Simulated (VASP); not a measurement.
# Ca2AsI (R-3m) in VASP: further runs

Runs on Ca2AsI. Level: r2SCAN. Tasks: single point.

Everything below comes from runs of VASP 6.6.1. Logs are shortened: lines on timing, memory, paths and dates and some standing lists are left out, and cuts for length are marked.

## 1. The cell of the first run

It takes space group R-3m (No. 166, trigonal). Conventional cell: a = 4.265 Å, b = 4.265 Å, c = 22.624 Å, α = 90.00°, β = 90.00°, γ = 120.00°. Ca (site symmetry 3m) has 3 As at 2.86 Å and 3 I at 3.38 Å and 3 Ca at 3.82 Å within 3.9 Å. Within 3.8 Å of As (site symmetry -3m) lie 6 Ca at 2.86 Å. Within 4.6 Å of I (site symmetry -3m) lie 6 Ca at 3.38 Å and 6 I at 4.27 Å and 6 As at 4.50 Å.

## 2. Single point, r2SCAN (strain -0.030 along x and y, +0.015 along z)

POSCAR reads:

```
Ca2AsI
1.0
    2.1325442229      1.2312249811      7.5414500000
   -2.1325442229      1.2312249811      7.5414500000
    0.0000000000     -2.4624499622      7.5414500000
Ca As I
2 1 1
Direct
    0.2313000000      0.2313000000      0.2313000000
    0.7687000000      0.7687000000      0.7687000000
    0.5000000000      0.5000000000      0.5000000000
    0.0000000000      0.0000000000      0.0000000000
```

INCAR.step1 reads:

```
SYSTEM = Ca2AsI
ALGO = Normal
EDIFF = 1E-4
ENCUT = 520
GGA = PE
ISMEAR = 0
LASPH = .TRUE.
LCHARG = .FALSE.
LREAL = .FALSE.
LWAVE = .TRUE.
NBANDS = 24
NELM = 80
PREC = Accurate
SIGMA = 0.05
```

INCAR.step2 reads:

```
SYSTEM = Ca2AsI
ALGO = Normal
EDIFF = 1E-6
ENCUT = 520
ISIF = 2
ISMEAR = 0
ISTART = 1
LASPH = .TRUE.
LCHARG = .FALSE.
LMIXTAU = .TRUE.
LREAL = .FALSE.
LWAVE = .FALSE.
METAGGA = R2SCAN
NBANDS = 24
NELM = 80
PREC = Accurate
SIGMA = 0.05
```

KPOINTS reads:

```
k-points
0
G
  6 6 6
  0 0 0
```

Potentials or basis: VASP PAW PBE potentials, release 64 (Ca_sv, As, I).

Run with:

```sh
$ cat potpaw_PBE.64/Ca_sv/POTCAR potpaw_PBE.64/As/POTCAR potpaw_PBE.64/I/POTCAR > POTCAR
$ cp INCAR.step1 INCAR
$ mpirun -np 1 vasp_std > vasp.out
$ cp INCAR.step2 INCAR
$ mpirun -np 1 vasp_std > vasp.out
```

OUTCAR:

```text
SYSTEM = Ca2AsI
   EDIFF = 1E-6
   ENCUT = 520
   ISIF = 2
   ISMEAR = 0
   ISTART = 1
   LASPH = .TRUE.
   LREAL = .FALSE.
   METAGGA = R2SCAN
   NELM = 80
   PREC = Accurate

 ion  position               nearest neighbor table
   1  0.231  0.231  0.231-   3 2.86   3 2.86   3 2.86
   2  0.769  0.769  0.769-   3 2.86   3 2.86   3 2.86
   3  0.500  0.500  0.500-   1 2.86   2 2.86   1 2.86   1 2.86   2 2.86   2 2.86
   4  0.000  0.000  0.000-

  LATTYP: Found a trigonal (rhomboedric) cell.
 ALAT       =     7.9332923758
 COS(alpha) =     0.8554829236

  Lattice vectors:

 A1 = (   2.1325442229,   1.2312249811,   7.5414500000)
 A2 = (  -2.1325442229,   1.2312249811,   7.5414500000)
 A3 = (   0.0000000000,  -2.4624499622,   7.5414500000)

Analysis of symmetry for initial positions (statically):
=====================================================================
 Subroutine PRICEL returns:
 Original cell was already a primitive cell.

 Routine SETGRP: Setting up the symmetry group for a
 trigonal (rhombohedral) supercell.

 Subroutine GETGRP returns: Found 12 space group operations
 (whereof 12 operations were pure point group operations)
 out of a pool of 12 trial point group operations.

The static configuration has the point symmetry D_3d.

Analysis of symmetry for dynamics (positions and initial velocities):
=====================================================================
 Subroutine PRICEL returns:
 Original cell was already a primitive cell.

 Routine SETGRP: Setting up the symmetry group for a
 trigonal (rhombohedral) supercell.

 Subroutine GETGRP returns: Found 12 space group operations
 (whereof 12 operations were pure point group operations)
 out of a pool of 12 trial point group operations.

The dynamic configuration has the point symmetry D_3d.

 Subroutine INISYM returns: Found 12 space group operations
 (whereof 12 operations are pure point group operations),
 and found     1 'primitive' translations

----------------------------------------------------------------------------------------

                                     Primitive cell

  volume of cell :     118.8069

  direct lattice vectors                    reciprocal lattice vectors
     2.132544223  1.231224981  7.541450000     0.234461726  0.135366541  0.044200165
    -2.132544223  1.231224981  7.541450000    -0.234461726  0.135366541  0.044200165
     0.000000000 -2.462449962  7.541450000     0.000000000 -0.270733082  0.044200165

  length of vectors
     7.933292376  7.933292376  7.933292376     0.274317437  0.274317437  0.274317437

  position of ions in fractional coordinates (direct lattice)
     0.231300000  0.231300000  0.231300000
     0.768700000  0.768700000  0.768700000
     0.500000000  0.500000000  0.500000000
     0.000000000  0.000000000  0.000000000

  ion indices of the primitive-cell ions
   primitive index   ion index
                 1           1
                 2           2
                 3           3
                 4           4

----------------------------------------------------------------------------------------

 KPOINTS: k-points

Automatic generation of k-mesh.
 Grid dimensions read from file:
 generate k-points for:    6    6    6

 Generating k-lattice:

  Cartesian coordinates                     Fractional coordinates (reciprocal lattice)
     0.039076954  0.022561090  0.007366694     0.166666667 -0.000000000  0.000000000
    -0.039076954  0.022561090  0.007366694    -0.000000000  0.166666667  0.000000000
     0.000000000 -0.045122180  0.007366694     0.000000000  0.000000000  0.166666667

  Length of vectors
     0.045719573  0.045719573  0.045719573

  Shift w.r.t. Gamma in fractional coordinates (k-lattice)
     0.000000000  0.000000000  0.000000000

 Subroutine IBZKPT returns following result:
 ===========================================

 Found     32 irreducible k-points:

 Following reciprocal coordinates:
            Coordinates               Weight
  0.000000  0.000000  0.000000      1.000000
  0.166667 -0.000000  0.000000      6.000000
  0.333333 -0.000000  0.000000      6.000000
  0.500000  0.000000 -0.000000      3.000000
  0.166667  0.166667 -0.000000      6.000000
  0.333333  0.166667 -0.000000     12.000000
[... 16 lines left out ...]
  0.500000  0.500000  0.166667      6.000000
 -0.333333  0.500000  0.166667     12.000000
 [... further k-points ...]
   k-points           NKPTS =     32   k-points in BZ     NKDIM =     32   number of bands    NBANDS=     24
   number of dos      NEDOS =    301   number of ions     NIONS =      4
   total plane-waves  NPLWV = 216000
   dimension x,y,z NGX =    60 NGY =   60 NGZ =   60
   dimension x,y,z NGXF=   120 NGYF=  120 NGZF=  120
   ions per type =               2   1   1
   NGX,Y,Z   is equivalent  to a cutoff of  12.57, 12.57, 12.57 a.u.
   NGXF,Y,Z  is equivalent  to a cutoff of  25.15, 25.15, 25.15 a.u.
 SYSTEM =  Ca2AsI
   PREC   = accura    normal or accurate (medium, high low for compatibility)
   ISTART =      1    job   : 0-new  1-cont  2-samecut
   ICHARG =      0    charge: 1-file 2-atom 10-const
   ISPIN  =      1    spin polarized calculation?
   LNONCOLLINEAR =      F non collinear calculations
   LSORBIT =      F    spin-orbit coupling
   LASPH  =      T    aspherical Exc in radial PAW
   ENCUT  =  520.0 eV  38.22 Ry    6.18 a.u.  14.75 14.75 14.75*2*pi/ulx,y,z
   NELM   =     80;   NELMIN=  2; NELMDL=  0     # of ELM steps
   EDIFF  = 0.1E-05   stopping-criterion for ELM
   LREAL  =      F    real-space projection
   EDIFFG = 0.1E-04   stopping-criterion for IOM
   NSW    =      0    number of steps for IOM
   IBRION =     -1    ionic relax: 0-MD 1-quasi-New 2-CG
   NFREE  =      0    steps in history (QN), initial steepest desc. (CG)
   ISIF   =      2    stress and relaxation
   ISYM   =      2    0-nonsym 1-usesym 2-fastsym
   POTIM  = 0.5000    time-step for ionic-motion
   TEBEG  =    0.0;   TEEND  =   0.0 temperature during run
   PSTRESS=    0.0 pullay stress
   NELECT =      32.0000    total number of electrons
   NUPDOWN=      -1.0000    fix difference up-down
   EMIN   =  10.00;   EMAX   =-10.00  energy-range for DOS
   EFERMI =   0.00;   METHOD = LEGACY
   ISMEAR =     0;   SIGMA  =   0.05  broadening in eV -4-tet -1-fermi 0-gaus
   EFERMI_NEDOS =   21; number of points for ismear=-14 and -15
   IALGO  =     38    algorithm
   IMIX   =      4    mixing-type and parameters
     AMIX     =   0.40;   BMIX     =  1.00
     AMIX_MAG =   1.60;   BMIX_MAG =  1.00
  volume/ion in A,a.u.               =      29.70       200.44
  Fermi-wavevector in a.u.,A,eV,Ry     =   1.057250  1.997913 15.208283  1.117777
  Thomas-Fermi vector in A             =   2.192516
   LORBIT       =      0    0 simple, 1 ext, 2 COOP (PROOUT), +10 PAW based schemes
   METAGGA = R2SCAN    functional components
   LHFCALC =     F    Hartree Fock is set to
   AEXX    =    0.0000 exact exchange contribution
   IVDW    =     0    specifies the selected vdW correction
   LEPSILON=     F    determine dielectric tensor
   LRPA    =     F    only Hartree local field effects (RPA)
 non-spin polarized calculation
 Gauss-broadening in eV      SIGMA  =   0.05
  energy-cutoff  :      520.00
  volume of cell :      118.81
 maximum number of plane-waves:      3230
   NGX = 29   NGY = 29   NGZ = 29

 number of electron      32.0000001 magnetization

 Free energy of the ion-electron system (eV)
  ---------------------------------------------------
  ext. energy  EPLUGINS =         0.00000000
  ---------------------------------------------------
  free energy    TOTEN  =       -59.84079671 eV

  energy without entropy =      -59.84079671  energy(sigma->0) =      -59.84079671

 E-fermi :   3.7321     XC(G=0):  -9.2329

 val. band max:        3.4813179058   @ k =   0.0000   0.0000   0.0000
 cond. band min:       5.1976384322   @ k =   0.5000   0.5000  -0.0000
 fundamental gap:      1.7163205264
 Fermi energy:         3.7320662036

 k-point     1 :       0.0000    0.0000    0.0000
  band No.  band energies     occupation
      1     -38.5420      2.00000
      2     -38.5315      2.00000
      3     -18.7976      2.00000
      4     -18.6890      2.00000
      5     -18.6628      2.00000
      6     -18.6628      2.00000
[... 16 lines left out ...]
     23       8.0167      0.00000
     24       8.5730      0.00000

 k-point     2 :       0.1667   -0.0000    0.0000
  band No.  band energies     occupation
      1     -38.5405      2.00000
      2     -38.5313      2.00000
      3     -18.7893      2.00000
      4     -18.7000      2.00000
      5     -18.6724      2.00000
      6     -18.6698      2.00000
[... 16 lines left out ...]
     23       8.3584      0.00000
     24       8.8089      0.00000

 k-point     3 :       0.3333   -0.0000    0.0000
  band No.  band energies     occupation
      1     -38.5372      2.00000
      2     -38.5311      2.00000
      3     -18.7724      2.00000
      4     -18.7318      2.00000
      5     -18.6880      2.00000
      6     -18.6815      2.00000
[... 16 lines left out ...]
     23       8.7469      0.00000
     24       9.0950      0.00000

 k-point     4 :       0.5000    0.0000   -0.0000
  band No.  band energies     occupation
      1     -38.5350      2.00000
      2     -38.5316      2.00000
      3     -18.7591      2.00000
      4     -18.7556      2.00000
      5     -18.6914      2.00000
      6     -18.6896      2.00000
[... 16 lines left out ...]
     23       8.8392      0.00000
     24       8.9115      0.00000

 k-point     5 :       0.1667    0.1667   -0.0000
  band No.  band energies     occupation
      1     -38.5405      2.00000
      2     -38.5313      2.00000
      3     -18.7887      2.00000
      4     -18.7013      2.00000
      5     -18.6718      2.00000
      6     -18.6700      2.00000
[... 16 lines left out ...]
     23       8.2766      0.00000
     24       8.8862      0.00000

 k-point     6 :       0.3333    0.1667   -0.0000
  band No.  band energies     occupation
      1     -38.5381      2.00000
      2     -38.5311      2.00000
      3     -18.7762      2.00000
      4     -18.7194      2.00000
      5     -18.6964      2.00000
      6     -18.6750      2.00000
[... 16 lines left out ...]
     23       8.5906      0.00000
     24       8.7214      0.00000
[... 379 lines left out ...]
 k-point    21 :      -0.3333    0.3333    0.1667
  band No.  band energies     occupation
      1     -38.5350      2.00000
      2     -38.5316      2.00000
      3     -18.7617      2.00000
      4     -18.7448      2.00000
      5     -18.7105      2.00000
      6     -18.6825      2.00000
[... 16 lines left out ...]
     23       8.9815      0.00000
     24       9.1527      0.00000

 k-point    22 :      -0.1667    0.3333    0.1667
  band No.  band energies     occupation
      1     -38.5351      2.00000
      2     -38.5315      2.00000
      3     -18.7622      2.00000
      4     -18.7440      2.00000
      5     -18.7098      2.00000
      6     -18.6829      2.00000
[... 16 lines left out ...]
     23       8.7760      0.00000
     24       9.0723      0.00000

 k-point    23 :       0.5000    0.5000    0.1667
  band No.  band energies     occupation
      1     -38.5371      2.00000
      2     -38.5312      2.00000
      3     -18.7716      2.00000
      4     -18.7382      2.00000
      5     -18.6843      2.00000
      6     -18.6824      2.00000
[... 16 lines left out ...]
     23       8.6272      0.00000
     24       8.9477      0.00000

 k-point    24 :      -0.3333    0.5000    0.1667
  band No.  band energies     occupation
      1     -38.5350      2.00000
      2     -38.5316      2.00000
      3     -18.7624      2.00000
      4     -18.7465      2.00000
      5     -18.7095      2.00000
      6     -18.6813      2.00000
[... 16 lines left out ...]
     23       8.9630      0.00000
     24       9.0234      0.00000

 [... further k-points ...]

------------------------ aborting loop because EDIFF is reached ----------------------------------------

  FORCE on cell =-STRESS in cart. coord.  units (eV):
  Direction    XX          YY          ZZ          XY          YZ          ZX
  --------------------------------------------------------------------------------------
  -------------------------------------------------------------------------------------
  Total        2.0797550      2.0797550      0.5358237      0.0000000     -0.0000000      0.0000000
  in kB       28.0466630     28.0466630      7.2258831      0.0000000     -0.0000000      0.0000000
  external PRESSURE =      21.1064030 kB  Pullay stress =       0.0000000 kB

 VOLUME and BASIS-vectors are now :
 -----------------------------------------------------------------------------
  energy-cutoff  :      520.00
  volume of cell :      118.81
      direct lattice vectors                 reciprocal lattice vectors
     2.132544223  1.231224981  7.541450000     0.234461726  0.135366541  0.044200165
    -2.132544223  1.231224981  7.541450000    -0.234461726  0.135366541  0.044200165
     0.000000000 -2.462449962  7.541450000     0.000000000 -0.270733082  0.044200165

 POSITION                                       TOTAL-FORCE (eV/Angst)
 -----------------------------------------------------------------------------------
      0.00000      0.00000      5.23301         0.000000      0.000000      0.130257
      0.00000      0.00000     17.39134         0.000000     -0.000000     -0.130257
      0.00000      0.00000     11.31217         0.000000      0.000000      0.000000
      0.00000      0.00000      0.00000         0.000000      0.000000      0.000000
 -----------------------------------------------------------------------------------
    total drift:                                0.000000     -0.000000      0.000000

  FREE ENERGIE OF THE ION-ELECTRON SYSTEM (eV)
  ---------------------------------------------------
  free  energy   TOTEN  =       -59.8407967058 eV

  energy  without entropy=      -59.8407967058  energy(sigma->0) =      -59.84079671
```

It took 10 min on 1 thread of Intel Xeon Platinum 8488C (Sapphire Rapids), shared host; peak memory 0.58 GiB.

Results:

```yaml
Free_energy: -59.8408 eV
Pressure: 2.1 GPa
Largest_force: 0.130 eV/Å
Band_gap_on_the_k_mesh: 1.72 eV (least direct gap 2.05 eV)
```

Forces on the atoms (eV/Å):
```
Ca   0.000  0.000  0.130
Ca   0.000  0.000 -0.130
As   0.000  0.000  0.000
I    0.000  0.000  0.000
```

Levels at points of the mesh, in eV from the valence-band top:
```
           k point  band 13  band 14  band 15  band 16  band 17  band 18  band 19  band 20
(0.00, 0.00, 0.00)    -2.62    -0.83     0.00     0.00     2.90     3.30     3.43     3.43
(0.50, 0.00, 0.00)    -3.14    -2.20    -0.93    -0.35     2.39     3.34     3.90     4.83
(0.50, 0.50, 0.00)    -3.14    -1.83    -0.65    -0.34     1.72     3.09     3.44     4.50
(0.50, 0.50, 0.50)    -2.59    -1.84    -0.15    -0.15     3.05     3.71     3.71     3.88
```

Caveat: the cell differs from its parent crystal (strain -0.030 along x and y, +0.015 along z); the PAW data sets were made with another functional, which shifts forces and pressure a little; spin-orbit coupling is left out, which moves the levels of the heavy elements.

## 3. Single point, r2SCAN (strain -0.015 along x and y, -0.015 along z)

POSCAR reads:

```
Ca2AsI
1.0
    2.1655217108      1.2502645427      7.3185500000
   -2.1655217108      1.2502645427      7.3185500000
    0.0000000000     -2.5005290854      7.3185500000
Ca As I
2 1 1
Direct
    0.2313000000      0.2313000000      0.2313000000
    0.7687000000      0.7687000000      0.7687000000
    0.5000000000      0.5000000000      0.5000000000
    0.0000000000      0.0000000000      0.0000000000
```

INCAR.step1 reads:

```
ALGO     = Normal         # electronic algorithm
EDIFF    = 1E-4           # SCF threshold, eV
ENCUT    = 520            # plane-wave cutoff, eV
GGA      = PE             # functional
ISMEAR   = 0              # smearing method
LASPH    = T              # aspherical terms in the spheres
LCHARG   = F              # write CHGCAR
LREAL    = F              # projectors in reciprocal space
LWAVE    = T              # write WAVECAR
NBANDS   = 24             # bands
NELM     = 60             # most SCF steps
PREC     = Accurate       # precision mode
SIGMA    = 0.05           # smearing width, eV
```

INCAR.step2 reads:

```
ALGO     = Normal         # electronic algorithm
EDIFF    = 1E-6           # SCF threshold, eV
ENCUT    = 520            # plane-wave cutoff, eV
ISIF     = 2              # what is computed and relaxed
ISMEAR   = 0              # smearing method
ISTART   = 1            
LASPH    = T              # aspherical terms in the spheres
LCHARG   = F              # write CHGCAR
LMIXTAU  = T            
LREAL    = F              # projectors in reciprocal space
LWAVE    = F              # write WAVECAR
METAGGA  = R2SCAN         # meta-GGA
NBANDS   = 24             # bands
NELM     = 60             # most SCF steps
PREC     = Accurate       # precision mode
SIGMA    = 0.05           # smearing width, eV
```

KPOINTS reads:

```
k-points
0
Gamma
  6 6 6
```

Potentials or basis: VASP PAW PBE potentials, release 64 (Ca_sv, As, I).

Run with:

```sh
$ cat potpaw_PBE.64/Ca_sv/POTCAR potpaw_PBE.64/As/POTCAR potpaw_PBE.64/I/POTCAR > POTCAR
$ cp INCAR.step1 INCAR
$ mpirun -np 1 vasp_std > vasp.out
$ cp INCAR.step2 INCAR
$ mpirun -np 1 vasp_std > vasp.out
```

It took 11 min on 1 thread of Intel Xeon Platinum 8488C (Sapphire Rapids), shared host; peak memory 0.57 GiB.

The run converged. Its results:

```
Free energy            : -59.8646 eV
Pressure               : 1.9 GPa
Largest force          : 0.182 eV/Å
Band gap on the k mesh : 1.82 eV (least direct gap 2.13 eV)
```

Forces in eV/Å, atoms in the order of the input:
```
Ca   0.000  0.000  0.182
Ca   0.000  0.000 -0.182
As   0.000  0.000  0.000
I    0.000  0.000  0.000
```

Levels at points of the mesh, in eV from the valence-band top:
```
           k point  band 14  band 15  band 16  band 17  band 18  band 19
(0.00, 0.00, 0.00)    -0.53     0.00     0.00     2.99     3.41     3.41
(0.50, 0.00, 0.00)    -2.07    -0.77    -0.32     2.57     3.42     4.25
(0.50, 0.50, 0.00)    -1.64    -0.43    -0.31     1.82     3.32     3.61
(0.50, 0.50, 0.50)    -1.60    -0.17    -0.17     2.99     3.73     3.73
```

Caveat: the cell differs from its parent crystal (strain -0.015 along x and y, -0.015 along z); the PAW data sets were made with another functional, which shifts forces and pressure a little; spin-orbit coupling is left out, which moves the levels of the heavy elements. A k mesh can miss the band edges.
